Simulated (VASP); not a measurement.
# DySb (Fm-3m) in VASP: notebook

One crystal, DySb, is run at these levels: PBE, PBEsol+U; tasks: equation of state, single point.

Program: VASP 6.6.1. These are calculated values, not measurements. Logs are shortened: lines on timing, memory, paths and dates and some standing lists are left out, and cuts for length are marked.

**1. Starting point**

Symmetry: Fm-3m, No. 225, cubic system. Conventional cell: a = 6.153 Å, b = 6.153 Å, c = 6.153 Å, α = 90.00°, β = 90.00°, γ = 90.00°. Dy (site symmetry m-3m) is surrounded by 6 Sb at 3.08 Å. Sb (site symmetry m-3m) is surrounded by 6 Dy at 3.08 Å.

**2. Equation of state, PBE, collinear spin, ferromagnetic start, 28.25 Å³/atom**

Input file INCAR:

```
SYSTEM = DySb
ADDGRID = .FALSE. ; ALGO = Normal
EDIFF = 1E-8 ; ENCUT = 900
GGA = PE ; ISIF = 2
ISMEAR = 1 ; ISPIN = 2
LASPH = .TRUE. ; LCHARG = .FALSE.
LMAXMIX = 6 ; LORBIT = 11
LREAL = .FALSE. ; LWAVE = .FALSE.
MAGMOM = 5 0 ; NELM = 100
PREC = Accurate ; SIGMA = 0.1
```

Input file KPOINTS:

```
k-points
0
G
  18 18 18
  0 0 0
```

Input file POSCAR:

```
DySb
1.0
    0.0000000000      3.0454221176      3.0454221176
    3.0454221176      0.0000000000      3.0454221176
    3.0454221176      3.0454221176      0.0000000000
Dy Sb
1 1
Direct
    0.0000000000      0.0000000000      0.0000000000
    0.5000000000      0.5000000000      0.5000000000
```

Potentials or basis: VASP PAW PBE potentials, release 64 (Dy_3, Sb), 4f in core.

Launch:

```
> cat potpaw_PBE.64/Dy_3/POTCAR potpaw_PBE.64/Sb/POTCAR > POTCAR
> mpirun -np 1 vasp_std > vasp.out
```

OUTCAR:

```text
SYSTEM = DySb
   EDIFF = 1E-8
   ENCUT = 900
   GGA = PE
   ISIF = 2
   ISMEAR = 1
   ISPIN = 2
   LASPH = .TRUE.
   LORBIT = 11
   LREAL = .FALSE.
   NELM = 100
   PREC = Accurate

 ion  position               nearest neighbor table
   1  0.000  0.000  0.000-   2 3.05   2 3.05   2 3.05   2 3.05   2 3.05   2 3.05
   2  0.500  0.500  0.500-   1 3.05   1 3.05   1 3.05   1 3.05   1 3.05   1 3.05

  LATTYP: Found a face centered cubic cell.
 ALAT       =     6.0908442352

  Lattice vectors:

 A1 = (   0.0000000000,   3.0454221176,   3.0454221176)
 A2 = (   3.0454221176,   0.0000000000,   3.0454221176)
 A3 = (   3.0454221176,   3.0454221176,   0.0000000000)

Analysis of symmetry for initial positions (statically):
=====================================================================
 Subroutine PRICEL returns:
 Original cell was already a primitive cell.

 Routine SETGRP: Setting up the symmetry group for a
 face centered cubic supercell.

 Subroutine GETGRP returns: Found 48 space group operations
 (whereof 48 operations were pure point group operations)
 out of a pool of 48 trial point group operations.

The static configuration has the point symmetry O_h .

Analysis of symmetry for dynamics (positions and initial velocities):
=====================================================================
 Subroutine PRICEL returns:
 Original cell was already a primitive cell.

 Routine SETGRP: Setting up the symmetry group for a
 face centered cubic supercell.

 Subroutine GETGRP returns: Found 48 space group operations
 (whereof 48 operations were pure point group operations)
 out of a pool of 48 trial point group operations.

The dynamic configuration has the point symmetry O_h .

Analysis of structural, dynamic, and magnetic symmetry:
=====================================================================
 Subroutine PRICEL returns:
 Original cell was already a primitive cell.

 Routine SETGRP: Setting up the symmetry group for a
 face centered cubic supercell.

 Subroutine GETGRP returns: Found 48 space group operations
 (whereof 48 operations were pure point group operations)
 out of a pool of 48 trial point group operations.

The overall configuration has the point symmetry O_h .

 Subroutine INISYM returns: Found 48 space group operations
 (whereof 48 operations are pure point group operations),
 and found     1 'primitive' translations

----------------------------------------------------------------------------------------

                                     Primitive cell

  volume of cell :      56.4901

  direct lattice vectors                    reciprocal lattice vectors
     0.000000000  3.045422118  3.045422118    -0.164180853  0.164180853  0.164180853
     3.045422118  0.000000000  3.045422118     0.164180853 -0.164180853  0.164180853
     3.045422118  3.045422118  0.000000000     0.164180853  0.164180853 -0.164180853

  length of vectors
     4.306877262  4.306877262  4.306877262     0.284369578  0.284369578  0.284369578

  position of ions in fractional coordinates (direct lattice)
     0.000000000  0.000000000  0.000000000
     0.500000000  0.500000000  0.500000000

  ion indices of the primitive-cell ions
   primitive index   ion index
                 1           1
                 2           2

----------------------------------------------------------------------------------------

 KPOINTS: k-points

Automatic generation of k-mesh.
 Grid dimensions read from file:
 generate k-points for:   18   18   18

 Generating k-lattice:

  Cartesian coordinates                     Fractional coordinates (reciprocal lattice)
    -0.009121158  0.009121158  0.009121158     0.055555556  0.000000000  0.000000000
     0.009121158 -0.009121158  0.009121158     0.000000000  0.055555556  0.000000000
     0.009121158  0.009121158 -0.009121158     0.000000000  0.000000000  0.055555556

  Length of vectors
     0.015798310  0.015798310  0.015798310

  Shift w.r.t. Gamma in fractional coordinates (k-lattice)
     0.000000000  0.000000000  0.000000000

 Subroutine IBZKPT returns following result:
[... 41 lines left out ...]
   ISTART =      0    job   : 0-new  1-cont  2-samecut
   ICHARG =      2    charge: 1-file 2-atom 10-const
   ISPIN  =      2    spin polarized calculation?
   LNONCOLLINEAR =      F non collinear calculations
   LSORBIT =      F    spin-orbit coupling
   LASPH  =      T    aspherical Exc in radial PAW
   ENCUT  =  900.0 eV  66.15 Ry    8.13 a.u.  10.54 10.54 10.54*2*pi/ulx,y,z
   NELM   =    100;   NELMIN=  2; NELMDL= -5     # of ELM steps
   EDIFF  = 0.1E-07   stopping-criterion for ELM
   LREAL  =      F    real-space projection
   EDIFFG = 0.1E-06   stopping-criterion for IOM
   NSW    =      0    number of steps for IOM
   IBRION =     -1    ionic relax: 0-MD 1-quasi-New 2-CG
   NFREE  =      0    steps in history (QN), initial steepest desc. (CG)
   ISIF   =      2    stress and relaxation
   ISYM   =      2    0-nonsym 1-usesym 2-fastsym
   POTIM  = 0.5000    time-step for ionic-motion
   TEBEG  =    0.0;   TEEND  =   0.0 temperature during run
   PSTRESS=    0.0 pullay stress
   NELECT =      14.0000    total number of electrons
   NUPDOWN=      -1.0000    fix difference up-down
   EMIN   =  10.00;   EMAX   =-10.00  energy-range for DOS
   EFERMI =   0.00;   METHOD = LEGACY
   ISMEAR =     1;   SIGMA  =   0.10  broadening in eV -4-tet -1-fermi 0-gaus
   EFERMI_NEDOS =   21; number of points for ismear=-14 and -15
   IALGO  =     38    algorithm
   IMIX   =      4    mixing-type and parameters
     AMIX     =   0.40;   BMIX     =  1.00
     AMIX_MAG =   1.60;   BMIX_MAG =  1.00
  volume/ion in A,a.u.               =      28.25       190.61
  Fermi-wavevector in a.u.,A,eV,Ry     =   1.028316  1.943236 14.387266  1.057434
  Thomas-Fermi vector in A             =   2.162306
   LORBIT       =     11    0 simple, 1 ext, 2 COOP (PROOUT), +10 PAW based schemes
   GGA     = PE    functional components
   LHFCALC =     F    Hartree Fock is set to
   AEXX    =    0.0000 exact exchange contribution
   IVDW    =     0    specifies the selected vdW correction
   LEPSILON=     F    determine dielectric tensor
   LRPA    =     F    only Hartree local field effects (RPA)
 spin polarized calculation
 Methfessel and Paxton  Order N= 1 SIGMA  =   0.10
  energy-cutoff  :      900.00
  volume of cell :       56.49
 maximum number of plane-waves:      3495
   NGX = 21   NGY = 21   NGZ = 21

 number of electron      14.0000000 magnetization      -0.0000005

 number of electron      14.0000000 magnetization       0.0000005

 Free energy of the ion-electron system (eV)
  ---------------------------------------------------
  ext. energy  EPLUGINS =         0.00000000
  ---------------------------------------------------
  free energy    TOTEN  =       -10.90990857 eV

  energy without entropy =      -10.90986440  energy(sigma->0) =      -10.90989385

 E-fermi :   5.4650     XC(G=0): -10.0238

 val. band max:        5.4583281554   @ k =   0.5000   0.4444   0.0556
 cond. band min:       5.5072580440   @ k =   0.3333   0.2778   0.0000
 fundamental gap:      0.0489298885
 Fermi energy:         5.4650065434

 spin component 1

 k-point     1 :       0.0000    0.0000    0.0000
  band No.  band energies     occupation
      1     -17.9229      1.00000
      2     -17.9229      1.00000
      3     -17.9229      1.00000
      4      -4.6978      1.00000
      5       6.2991     -0.00000
      6       6.2991     -0.00000
      7       6.2991     -0.00000
      8       6.5345     -0.00000
      9       6.5345     -0.00000
     10       6.5345     -0.00000
     11       7.2815     -0.00000
     12       7.2815     -0.00000
     13       9.6390      0.00000
     14      12.0040      0.00000
[... 379 lines left out ...]
      3     -17.9230      1.00000
      4      -4.0162      1.00000
      5       3.0720      1.00000
      6       4.2826      1.00000
      7       4.4177      1.00000
      8       7.1923     -0.00000
      9       7.3180     -0.00000
     10       7.6611      0.00000
     11       9.5898      0.00000
     12      10.5814      0.00000
     13      11.8942      0.00000
     14      13.4875      0.00000

 [... further k-points ...]

 spin component 2

 k-point     1 :       0.0000    0.0000    0.0000
  band No.  band energies     occupation
      1     -17.9229      1.00000
      2     -17.9229      1.00000
      3     -17.9229      1.00000
      4      -4.6978      1.00000
      5       6.2991     -0.00000
      6       6.2991     -0.00000
      7       6.2991     -0.00000
      8       6.5345     -0.00000
      9       6.5345     -0.00000
     10       6.5345     -0.00000
     11       7.2815     -0.00000
     12       7.2815     -0.00000
     13       9.6390      0.00000
     14      12.0040      0.00000
[... 379 lines left out ...]
      3     -17.9230      1.00000
      4      -4.0162      1.00000
      5       3.0720      1.00000
      6       4.2826      1.00000
      7       4.4177      1.00000
      8       7.1923     -0.00000
      9       7.3180     -0.00000
     10       7.6611      0.00000
     11       9.5898      0.00000
     12      10.5814      0.00000
     13      11.8942      0.00000
     14      13.4875      0.00000

 [... further k-points ...]

------------------------ aborting loop because EDIFF is reached ----------------------------------------

  FORCE on cell =-STRESS in cart. coord.  units (eV):
  Direction    XX          YY          ZZ          XY          YZ          ZX
  --------------------------------------------------------------------------------------
  -------------------------------------------------------------------------------------
  Total        1.2399188      1.2399188      1.2399188      0.0000000     -0.0000000      0.0000000
  in kB       35.1666768     35.1666768     35.1666768      0.0000000     -0.0000000      0.0000000
  external PRESSURE =      35.1666768 kB  Pullay stress =       0.0000000 kB

 VOLUME and BASIS-vectors are now :
 -----------------------------------------------------------------------------
  energy-cutoff  :      900.00
  volume of cell :       56.49
      direct lattice vectors                 reciprocal lattice vectors
     0.000000000  3.045422118  3.045422118    -0.164180853  0.164180853  0.164180853
     3.045422118  0.000000000  3.045422118     0.164180853 -0.164180853  0.164180853
     3.045422118  3.045422118  0.000000000     0.164180853  0.164180853 -0.164180853

 POSITION                                       TOTAL-FORCE (eV/Angst)
 -----------------------------------------------------------------------------------
      0.00000      0.00000      0.00000        -0.000000      0.000000      0.000000
      3.04542      3.04542      3.04542         0.000000     -0.000000     -0.000000
 -----------------------------------------------------------------------------------
    total drift:                               -0.000000      0.000000     -0.000000

  FREE ENERGIE OF THE ION-ELECTRON SYSTEM (eV)
  ---------------------------------------------------
  free  energy   TOTEN  =       -10.9099085714 eV

  energy  without entropy=      -10.9098643955  energy(sigma->0) =      -10.90989385

 total charge

# of ion       s       p       d       tot
------------------------------------------
    1        0.287   6.532   1.173   7.993
    2        1.116   1.469   0.016   2.601
--------------------------------------------------
tot          1.404   8.002   1.189  10.594

 magnetization (x)

# of ion       s       p       d       tot
------------------------------------------
    1        0.000   0.000   0.000   0.000
    2       -0.000  -0.000   0.000  -0.000
--------------------------------------------------
tot         -0.000   0.000   0.000   0.000
```

Wall time 16 min (1 thread of Intel Xeon Platinum 8559C (Emerald Rapids), shared host); peak memory 0.75 GiB.

What came out:

* Free energy: -10.9099 eV
* Pressure: 3.5 GPa
* Band gap on the k mesh: none (metal or under the smearing width)
* Net moment: 0.00 μB per cell
* Valence electrons inside the program's atomic spheres: Dy 7.99; Sb 2.60

Caveat: the magnetic or orbital state may not be the lowest; spin-orbit coupling is left out, which moves the levels of the heavy elements; the 4f electrons are frozen in the core as for a trivalent ion, so they carry no moment and show no levels.

**3. Equation of state, PBE, collinear spin, ferromagnetic start, 29.99 Å³/atom**

INCAR is that of step 2.

KPOINTS is that of step 2.

Input file POSCAR:

```
DySb
1.0
    0.0000000000      3.1069623772      3.1069623772
    3.1069623772      0.0000000000      3.1069623772
    3.1069623772      3.1069623772      0.0000000000
Dy Sb
1 1
Direct
    0.0000000000      0.0000000000      0.0000000000
    0.5000000000      0.5000000000      0.5000000000
```

Potentials or basis: VASP PAW PBE potentials, release 64 (Dy_3, Sb), 4f in core.

Launch:

```
> cat potpaw_PBE.64/Dy_3/POTCAR potpaw_PBE.64/Sb/POTCAR > POTCAR
> mpirun -np 1 vasp_std > vasp.out
```

Wall time 19 min (1 thread of Intel Xeon Platinum 8559C (Emerald Rapids), shared host); peak memory 0.87 GiB.

It converged, with:

```
Free energy                                           : -10.9410 eV
Pressure                                              : -0.5 GPa
Band gap on the k mesh                                : none (metal or under the smearing width)
Net moment                                            : 0.00 μB per cell
Valence electrons inside the program's atomic spheres : Dy 7.84; Sb 2.57
```

Caveat: the magnetic or orbital state may not be the lowest; spin-orbit coupling is left out, which moves the levels of the heavy elements; the 4f electrons are frozen in the core as for a trivalent ion, so they carry no moment and show no levels.

**4. Equation of state, PBE, collinear spin, ferromagnetic start, 28.25 Å³/atom**

Input file INCAR:

```
SYSTEM = DySb
ADDGRID = .FALSE. ; ALGO = Normal
EDIFF = 1E-6 ; ENCUT = 250
GGA = PE ; ISIF = 2
ISMEAR = 1 ; ISPIN = 2
LASPH = .TRUE. ; LCHARG = .FALSE.
LMAXMIX = 6 ; LORBIT = 11
LREAL = .FALSE. ; LWAVE = .FALSE.
MAGMOM = 5 0 ; NELM = 100
PREC = Accurate ; SIGMA = 0.15
```

Input file KPOINTS:

```
k-points
0
G
  8 8 8
  0 0 0
```

Input file POSCAR:

```
DySb
1.0
    0.0000000000      3.0454221176      3.0454221176
    3.0454221176      0.0000000000      3.0454221176
    3.0454221176      3.0454221176      0.0000000000
Dy Sb
1 1
Direct
    0.0000000000      0.0000000000      0.0000000000
    0.5000000000      0.5000000000      0.5000000000
```

Launch:

```
> cat potpaw_PBE.64/Dy_3/POTCAR potpaw_PBE.64/Sb/POTCAR > POTCAR
> mpirun -np 1 vasp_std > vasp.out
```

Wall time 25 s (1 thread of Intel Xeon Platinum 8559C (Emerald Rapids), shared host); peak memory 0.14 GiB.

These settings aren't checked as converged: the numbers below hold their error.

What came out:

```yaml
Free_energy: -10.9040 eV
Pressure: 3.6 GPa
Band_gap_on_the_k_mesh: none (metal or under the smearing width)
Net_moment: 0.00 μB per cell
Valence_electrons_inside_the_program's_atomic_spheres: Dy 7.99; Sb 2.60
```

Caveat: the magnetic or orbital state may not be the lowest; spin-orbit coupling is left out, which moves the levels of the heavy elements; the 4f electrons are frozen in the core as for a trivalent ion, so they carry no moment and show no levels.

**5. Equation of state, PBE, collinear spin, ferromagnetic start, 29.99 Å³/atom**

INCAR is that of step 4.

KPOINTS is that of step 4.

Input file POSCAR:

```
DySb
1.0
    0.0000000000      3.1069623772      3.1069623772
    3.1069623772      0.0000000000      3.1069623772
    3.1069623772      3.1069623772      0.0000000000
Dy Sb
1 1
Direct
    0.0000000000      0.0000000000      0.0000000000
    0.5000000000      0.5000000000      0.5000000000
```

Launch:

```
> cat potpaw_PBE.64/Dy_3/POTCAR potpaw_PBE.64/Sb/POTCAR > POTCAR
> mpirun -np 1 vasp_std > vasp.out
```

It took 21 s on 1 thread of Intel Xeon Platinum 8559C (Emerald Rapids), shared host; peak memory 0.15 GiB.

These settings aren't checked as converged: the numbers below hold their error.

Results:

```yaml
Free_energy: -10.9372 eV
Pressure: -0.4 GPa
Band_gap_on_the_k_mesh: none (metal or under the smearing width)
Net_moment: 0.00 μB per cell
Valence_electrons_inside_the_program's_atomic_spheres: Dy 7.84; Sb 2.57
```

Caveat: the magnetic or orbital state may not be the lowest; spin-orbit coupling is left out, which moves the levels of the heavy elements; the 4f electrons are frozen in the core as for a trivalent ion, so they carry no moment and show no levels.

**6. Equation of state, PBE, collinear spin, ferromagnetic start, 28.25 Å³/atom**

INCAR: that of step 5 with these lines changed.

```diff
@@ -2,3 +2,3 @@
 ADDGRID = .FALSE. ; ALGO = Normal
-EDIFF = 1E-6 ; ENCUT = 250
+EDIFF = 1E-6 ; ENCUT = 300
 GGA = PE ; ISIF = 2
```

KPOINTS is that of step 5.

Input file POSCAR:

```
DySb
1.0
    0.0000000000      3.0454221176      3.0454221176
    3.0454221176      0.0000000000      3.0454221176
    3.0454221176      3.0454221176      0.0000000000
Dy Sb
1 1
Direct
    0.0000000000      0.0000000000      0.0000000000
    0.5000000000      0.5000000000      0.5000000000
```

Potentials or basis: VASP PAW PBE potentials, release 64 (Dy_3, Sb), 4f in core.

Launch:

```
> cat potpaw_PBE.64/Dy_3/POTCAR potpaw_PBE.64/Sb/POTCAR > POTCAR
> mpirun -np 1 vasp_std > vasp.out
```

Run time: 24 s. Hardware: 1 thread of Intel Xeon Platinum 8559C (Emerald Rapids), shared host; peak memory 0.15 GiB.

The run converged, but some of its settings lie outside the range that counts as converged, so its numbers aren't taken as properties of the crystal.

Results:

```yaml
Free_energy: -10.9058 eV
Pressure: 3.6 GPa
Band_gap_on_the_k_mesh: none (metal or under the smearing width)
Net_moment: 0.00 μB per cell
Valence_electrons_inside_the_program's_atomic_spheres: Dy 7.99; Sb 2.60
```

Caveat: the magnetic or orbital state may not be the lowest; spin-orbit coupling is left out, which moves the levels of the heavy elements; the 4f electrons are frozen in the core as for a trivalent ion, so they carry no moment and show no levels.

**7. Equation of state, PBE, collinear spin, ferromagnetic start, 29.99 Å³/atom**

INCAR is that of step 6.

KPOINTS is that of step 6.

Input file POSCAR:

```
DySb
1.0
    0.0000000000      3.1069623772      3.1069623772
    3.1069623772      0.0000000000      3.1069623772
    3.1069623772      3.1069623772      0.0000000000
Dy Sb
1 1
Direct
    0.0000000000      0.0000000000      0.0000000000
    0.5000000000      0.5000000000      0.5000000000
```

Launch:

```
> cat potpaw_PBE.64/Dy_3/POTCAR potpaw_PBE.64/Sb/POTCAR > POTCAR
> mpirun -np 1 vasp_std > vasp.out
```

It took 40 s on 1 thread of Intel Xeon Platinum 8559C (Emerald Rapids), shared host; peak memory 0.17 GiB.

The run converged, but some of its settings lie outside the range that counts as converged, so its numbers aren't taken as properties of the crystal.

What came out:

```yaml
Free_energy: -10.9386 eV
Pressure: -0.4 GPa
Band_gap_on_the_k_mesh: none (metal or under the smearing width)
Net_moment: 0.00 μB per cell
Valence_electrons_inside_the_program's_atomic_spheres: Dy 7.84; Sb 2.57
```

Caveat: the magnetic or orbital state may not be the lowest; spin-orbit coupling is left out, which moves the levels of the heavy elements; the 4f electrons are frozen in the core as for a trivalent ion, so they carry no moment and show no levels.

(Continued in part 2 of 3.)
